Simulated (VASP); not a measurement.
# CsMg3 (Pmm2) in VASP: equation of state

Aim: energy against volume of CsMg3 in PBE, for its equilibrium volume and stiffness.

Program: VASP 6.6.1. These are calculated values, not measurements. Logs are shortened: lines on timing, memory, paths and dates and some standing lists are left out, and cuts for length are marked.

### 1 The structure

Symmetry: Pmm2, No. 25, orthorhombic system. Conventional cell: a = 3.753 Å, b = 4.901 Å, c = 8.435 Å, α = 90.00°, β = 90.00°, γ = 90.00°. Cs (site symmetry mm2) has 2 Cs at 3.75 Å and 6 Mg at 4.05 to 4.09 Å as nearest neighbours. Mg (site symmetry mm2) is surrounded by 6 Mg at 3.15 to 3.17 Å. Mg (site symmetry mm2) is surrounded by 4 Mg at 3.05 to 3.15 Å. Mg (site symmetry mm2) has 6 Mg at 3.05 to 3.17 Å as nearest neighbours.

The cell comes from a database or a generator and needn't be the stable form of this composition.

### 2 Equation of state, PBE, 36.45 Å³/atom (volume scaled by 0.94)

Input file INCAR:

```
PREC = Accurate ; ENCUT = 520
EDIFF = 1E-7 ; ISMEAR = -1
SIGMA = 0.05 ; LREAL = F
LASPH = T ; NELM = 60
ALGO = Normal ; ISIF = 2
LWAVE = F ; LCHARG = F
GGA = PE ; NBANDS = 16
```

Input file KPOINTS:

```
regular mesh
0
Gamma
  7 6 3
```

Input file POSCAR:

```
CsMg3
1.0
    3.6759987499      0.0000000000      0.0000000000
    0.0000000000      4.8007134794      0.0000000000
    0.0000000000      0.0000000000      8.2623356869
Cs Mg
1 3
Direct
    0.5000000000      0.0000000000      0.1375930000
    0.5000000000      0.5000000000      0.7490380000
    0.0000000000      0.5000000000      0.4491800000
    0.0000000000      0.0000000000      0.6641890000
```

Potentials or basis: VASP PAW PBE potentials, release 64 (Cs_sv, Mg).

Launch:

```sh
$ cat potpaw_PBE.64/Cs_sv/POTCAR potpaw_PBE.64/Mg/POTCAR > POTCAR
$ mpirun -np 1 vasp_std > vasp.out
```

OUTCAR:

```text
PREC = Accurate
   ENCUT = 520
   EDIFF = 1E-7
   ISMEAR = -1
   LREAL = F
   LASPH = T
   NELM = 60
   ISIF = 2
   GGA = PE

 Found     32 irreducible k-points:

 Following reciprocal coordinates:
            Coordinates               Weight
  0.000000  0.000000  0.000000      1.000000
  0.142857  0.000000  0.000000      2.000000
  0.285714  0.000000  0.000000      2.000000
  0.428571  0.000000  0.000000      2.000000
  0.000000  0.166667  0.000000      2.000000
  0.142857  0.166667  0.000000      4.000000
   k-points           NKPTS =     32   k-points in BZ     NKDIM =     32   number of bands    NBANDS=     16
   number of dos      NEDOS =    301   number of ions     NIONS =      4
   total plane-waves  NPLWV =  64512
   dimension x,y,z NGX =    28 NGY =   36 NGZ =   64
   dimension x,y,z NGXF=    56 NGYF=   72 NGZF=  128
   ions per type =               1   3
   NGX,Y,Z   is equivalent  to a cutoff of  12.66, 12.47, 12.88 a.u.
   NGXF,Y,Z  is equivalent  to a cutoff of  25.33, 24.93, 25.75 a.u.
 SYSTEM =  unknown system
   PREC   = accura    normal or accurate (medium, high low for compatibility)
   ISTART =      0    job   : 0-new  1-cont  2-samecut
   ICHARG =      2    charge: 1-file 2-atom 10-const
   ISPIN  =      1    spin polarized calculation?
   LNONCOLLINEAR =      F non collinear calculations
   LSORBIT =      F    spin-orbit coupling
   LASPH  =      T    aspherical Exc in radial PAW
   ENCUT  =  520.0 eV  38.22 Ry    6.18 a.u.   6.83  8.93 15.36*2*pi/ulx,y,z
   NELM   =     60;   NELMIN=  2; NELMDL= -5     # of ELM steps
   EDIFF  = 0.1E-06   stopping-criterion for ELM
   LREAL  =      F    real-space projection
   EDIFFG = 0.1E-05   stopping-criterion for IOM
   NSW    =      0    number of steps for IOM
   IBRION =     -1    ionic relax: 0-MD 1-quasi-New 2-CG
   NFREE  =      0    steps in history (QN), initial steepest desc. (CG)
   ISIF   =      2    stress and relaxation
   ISYM   =      2    0-nonsym 1-usesym 2-fastsym
   POTIM  = 0.5000    time-step for ionic-motion
   TEBEG  =    0.0;   TEEND  =   0.0 temperature during run
   PSTRESS=    0.0 pullay stress
   NELECT =      15.0000    total number of electrons
   NUPDOWN=      -1.0000    fix difference up-down
   EMIN   =  10.00;   EMAX   =-10.00  energy-range for DOS
   EFERMI =   0.00;   METHOD = LEGACY
   ISMEAR =    -1;   SIGMA  =   0.05  broadening in eV -4-tet -1-fermi 0-gaus
   EFERMI_NEDOS =   21; number of points for ismear=-14 and -15
   IALGO  =     38    algorithm
   IMIX   =      4    mixing-type and parameters
     AMIX     =   0.40;   BMIX     =  1.00
     AMIX_MAG =   1.60;   BMIX_MAG =  1.00
  volume/ion in A,a.u.               =      36.45       245.99
  Fermi-wavevector in a.u.,A,eV,Ry     =   0.767086  1.449582  8.005948  0.588421
  Thomas-Fermi vector in A             =   1.867566
   LORBIT       =      0    0 simple, 1 ext, 2 COOP (PROOUT), +10 PAW based schemes
   GGA     = PE    functional components
   LHFCALC =     F    Hartree Fock is set to
   AEXX    =    0.0000 exact exchange contribution
   IVDW    =     0    specifies the selected vdW correction
   LEPSILON=     F    determine dielectric tensor
   LRPA    =     F    only Hartree local field effects (RPA)
 non-spin polarized calculation
  energy-cutoff  :      520.00
  volume of cell :      145.81
 maximum number of plane-waves:      3954
 NGX is ok and might be reduce to    28
   NGX = 13   NGY = 17   NGZ = 31

 number of electron      14.9999998 magnetization

 Free energy of the ion-electron system (eV)
  ---------------------------------------------------
  ext. energy  EPLUGINS =         0.00000000
  ---------------------------------------------------
  free energy    TOTEN  =        -4.30949329 eV

  energy without entropy =       -4.28421544  energy(sigma->0) =       -4.29685436

 E-fermi :   1.8352     XC(G=0):  -7.5827

 val. band max:        1.8235374745   @ k =   0.2857   0.1667   0.3333
 cond. band min:       1.8475380067   @ k =   0.1429   0.3333   0.0000
 fundamental gap:      0.0240005322
 Fermi energy:         1.8352286327

 k-point     1 :       0.0000    0.0000    0.0000
  band No.  band energies     occupation
      1     -21.4641      2.00000
      2      -8.3132      2.00000
      3      -8.1870      2.00000
      4      -7.4424      2.00000
      5      -3.8551      2.00000
      6      -0.4765      2.00000
[... 8 lines left out ...]
     15       7.0443      0.00000
     16       7.5360      0.00000

 k-point     2 :       0.1429    0.0000    0.0000
  band No.  band energies     occupation
      1     -21.4233      2.00000
      2      -8.2574      2.00000
      3      -8.1400      2.00000
      4      -7.8508      2.00000
      5      -3.6236      2.00000
      6      -0.3026      2.00000
[... 8 lines left out ...]
     15       5.6843      0.00000
     16       6.7706      0.00000

 k-point     3 :       0.2857    0.0000    0.0000
  band No.  band energies     occupation
      1     -21.3290      2.00000
      2      -8.6394      2.00000
      3      -8.1258      2.00000
      4      -8.0307      2.00000
      5      -2.9449      2.00000
      6       0.1703      2.00000
[... 8 lines left out ...]
     15       5.4633      0.00000
     16       6.1263      0.00000

 k-point     4 :       0.4286    0.0000    0.0000
  band No.  band energies     occupation
      1     -21.2506      2.00000
      2      -9.1855      2.00000
      3      -8.0147      2.00000
      4      -7.9392      2.00000
      5      -1.8499      2.00000
      6      -0.2586      2.00000
[... 8 lines left out ...]
     15       5.7510      0.00000
     16       5.8780      0.00000

 k-point     5 :       0.0000    0.1667    0.0000
  band No.  band energies     occupation
      1     -21.4608      2.00000
      2      -8.3006      2.00000
      3      -8.2663      2.00000
      4      -7.4385      2.00000
      5      -3.6703      2.00000
      6      -0.4100      2.00000
[... 8 lines left out ...]
     15       6.5300      0.00000
     16       7.0400      0.00000

 k-point     6 :       0.1429    0.1667    0.0000
  band No.  band energies     occupation
      1     -21.4201      2.00000
      2      -8.2455      2.00000
      3      -8.2164      2.00000
      4      -7.8443      2.00000
      5      -3.4410      2.00000
      6      -0.2311      2.00000
[... 8 lines left out ...]
     15       6.3987      0.00000
     16       6.6081      0.00000

 [... further k-points ...]
[... 5 lines left out ...]
  --------------------------------------------------------------------------------------
  -------------------------------------------------------------------------------------
  Total        0.0597231      1.6372895      0.8885141      0.0000000      0.0000000      0.0000000
  in kB        0.6562497     17.9908666      9.7631715      0.0000000      0.0000000      0.0000000
  external PRESSURE =       9.4700959 kB  Pullay stress =       0.0000000 kB

 VOLUME and BASIS-vectors are now :
 -----------------------------------------------------------------------------
  energy-cutoff  :      520.00
  volume of cell :      145.81
      direct lattice vectors                 reciprocal lattice vectors
     3.675998750  0.000000000  0.000000000     0.272034913  0.000000000  0.000000000
     0.000000000  4.800713479  0.000000000     0.000000000  0.208302371  0.000000000
     0.000000000  0.000000000  8.262335687     0.000000000  0.000000000  0.121031151

 POSITION                                       TOTAL-FORCE (eV/Angst)
 -----------------------------------------------------------------------------------
      1.83800      0.00000      1.13684         0.000000      0.000000     -0.018043
      1.83800      2.40036      6.18880         0.000000      0.000000      0.045076
      0.00000      2.40036      3.71128         0.000000      0.000000     -0.125062
      0.00000      0.00000      5.48775         0.000000      0.000000      0.098029
 -----------------------------------------------------------------------------------
    total drift:                                0.000000      0.000000      0.000313

  FREE ENERGIE OF THE ION-ELECTRON SYSTEM (eV)
  ---------------------------------------------------
  free  energy   TOTEN  =        -4.3094932901 eV

  energy  without entropy=       -4.2842154382  energy(sigma->0) =       -4.29685436
```

Run time: 2.1 min. Hardware: 1 thread of Intel Xeon Platinum 8175M at 2.50GHz (Skylake/Cascade Lake), shared host; peak memory 0.27 GiB.

What came out:

```yaml
Free_energy: -4.3095 eV
Pressure: 0.9 GPa
Largest_force: 0.125 eV/Å
Band_gap_on_the_k_mesh: none (metal or under the smearing width)
```

### 3 Equation of state, PBE, 37.23 Å³/atom (volume scaled by 0.96)

Input file INCAR:

```
SYSTEM = CsMg3
PREC = Accurate
ENCUT = 520
EDIFF = 1E-7
ISMEAR = -1
SIGMA = 0.05
LREAL = .False.
LASPH = .True.
NELM = 60
ALGO = Normal
ISIF = 2
LWAVE = .False.
LCHARG = .False.
GGA = PE
NBANDS = 16
```

Input file KPOINTS:

```
regular mesh
0
Gamma
  7 6 3
  0 0 0
```

Input file POSCAR:

```
CsMg3
1.0
    3.7018869180      0.0000000000      0.0000000000
    0.0000000000      4.8345224347      0.0000000000
    0.0000000000      0.0000000000      8.3205230666
Cs Mg
1 3
Direct
    0.5000000000      0.0000000000      0.1375930000
    0.5000000000      0.5000000000      0.7490380000
    0.0000000000      0.5000000000      0.4491800000
    0.0000000000      0.0000000000      0.6641890000
```

Potentials or basis: VASP PAW PBE potentials, release 64 (Cs_sv, Mg).

Launch:

```sh
$ cat potpaw_PBE.64/Cs_sv/POTCAR potpaw_PBE.64/Mg/POTCAR > POTCAR
$ mpirun -np 1 vasp_std > vasp.out
```

It took 2.2 min on 1 thread of Intel Xeon Platinum 8175M at 2.50GHz (Skylake/Cascade Lake), shared host; peak memory 0.28 GiB.

It converged, with:

| Item | Value |
| --- | --- |
| Free energy | -4.3245 eV |
| Pressure | 0.6 GPa |
| Largest force | 0.090 eV/Å |
| Band gap on the k mesh | none (metal or under the smearing width) |

### 4 Equation of state, PBE, 38.00 Å³/atom (volume scaled by 0.98)

Input file INCAR:

```
SYSTEM = CsMg3
ALGO = Normal
EDIFF = 1E-7
ENCUT = 520
GGA = PE
ISIF = 2
ISMEAR = -1
LASPH = .True.
LCHARG = .False.
LREAL = .False.
LWAVE = .False.
NBANDS = 16
NELM = 100
PREC = Accurate
SIGMA = 0.05
```

Input file KPOINTS:

```
k-points
0
Gamma
  7 6 3
  0 0 0
```

Input file POSCAR:

```
CsMg3
1.0
    3.7274179794      0.0000000000      0.0000000000
    0.0000000000      4.8678650224      0.0000000000
    0.0000000000      0.0000000000      8.3779077977
Cs Mg
1 3
Direct
    0.5000000000      0.0000000000      0.1375930000
    0.5000000000      0.5000000000      0.7490380000
    0.0000000000      0.5000000000      0.4491800000
    0.0000000000      0.0000000000      0.6641890000
```

Launch:

```sh
$ cat potpaw_PBE.64/Cs_sv/POTCAR potpaw_PBE.64/Mg/POTCAR > POTCAR
$ mpirun -np 1 vasp_std > vasp.out
```

Wall time 2 min (1 thread of Intel Xeon Platinum 8175M at 2.50GHz (Skylake/Cascade Lake), shared host); peak memory 0.28 GiB.

Results (log left out):

| Item | Value |
| --- | --- |
| Free energy | -4.3332 eV |
| Pressure | 0.3 GPa |
| Largest force | 0.082 eV/Å |
| Band gap on the k mesh | none (metal or under the smearing width) |

### 5 Equation of state, PBE, 39.55 Å³/atom (volume scaled by 1.02)

Input file INCAR:

```
ALGO = Normal
EDIFF = 1E-7
ENCUT = 520
GGA = PE
ISIF = 2
ISMEAR = -1
LASPH = True
LCHARG = False
LREAL = False
LWAVE = False
NBANDS = 16
NELM = 100
PREC = Accurate
SIGMA = 0.05
```

Input file KPOINTS:

```
k-points
0
Gamma
  7 6 3
```

Input file POSCAR:

```
CsMg3
1.0
    3.7774564064      0.0000000000      0.0000000000
    0.0000000000      4.9332132902      0.0000000000
    0.0000000000      0.0000000000      8.4903763564
Cs Mg
1 3
Direct
    0.5000000000      0.0000000000      0.1375930000
    0.5000000000      0.5000000000      0.7490380000
    0.0000000000      0.5000000000      0.4491800000
    0.0000000000      0.0000000000      0.6641890000
```

Launch:

```sh
$ cat potpaw_PBE.64/Cs_sv/POTCAR potpaw_PBE.64/Mg/POTCAR > POTCAR
$ mpirun -np 1 vasp_std > vasp.out
```

It took 2.9 min on 1 thread of Intel Xeon Platinum 8175M at 2.50GHz (Skylake/Cascade Lake), shared host; peak memory 0.29 GiB.

Results (log left out):

```yaml
Free_energy: -4.3338 eV
Pressure: -0.2 GPa
Largest_force: 0.090 eV/Å
Band_gap_on_the_k_mesh: none (metal or under the smearing width)
```

### 6 Equation of state, PBE, 40.33 Å³/atom (volume scaled by 1.04)

Input file INCAR:

```
  ALGO = Normal
  EDIFF = 1E-7
  ENCUT = 520
  GGA = PE
  ISIF = 2
  ISMEAR = -1
  LASPH = True
  LCHARG = False
  LREAL = False
  LWAVE = False
  NBANDS = 16
  NELM = 60
  PREC = Accurate
  SIGMA = 0.05
```

KPOINTS is that of step 5.

Input file POSCAR:

```
CsMg3
1.0
    3.8019860314      0.0000000000      0.0000000000
    0.0000000000      4.9652480404      0.0000000000
    0.0000000000      0.0000000000      8.5455102152
Cs Mg
1 3
Direct
    0.5000000000      0.0000000000      0.1375930000
    0.5000000000      0.5000000000      0.7490380000
    0.0000000000      0.5000000000      0.4491800000
    0.0000000000      0.0000000000      0.6641890000
```

Potentials or basis: VASP PAW PBE potentials, release 64 (Cs_sv, Mg).

Launch:

```sh
$ cat potpaw_PBE.64/Cs_sv/POTCAR potpaw_PBE.64/Mg/POTCAR > POTCAR
$ mpirun -np 1 vasp_std > vasp.out
```

Wall time 2.1 min (1 thread of Intel Xeon Platinum 8175M at 2.50GHz (Skylake/Cascade Lake), shared host); peak memory 0.29 GiB.

The run converged. Its results:

```yaml
Free_energy: -4.3268 eV
Pressure: -0.5 GPa
Largest_force: 0.117 eV/Å
Band_gap_on_the_k_mesh: none (metal or under the smearing width)
```

(Part 1 of 2 ends here.)
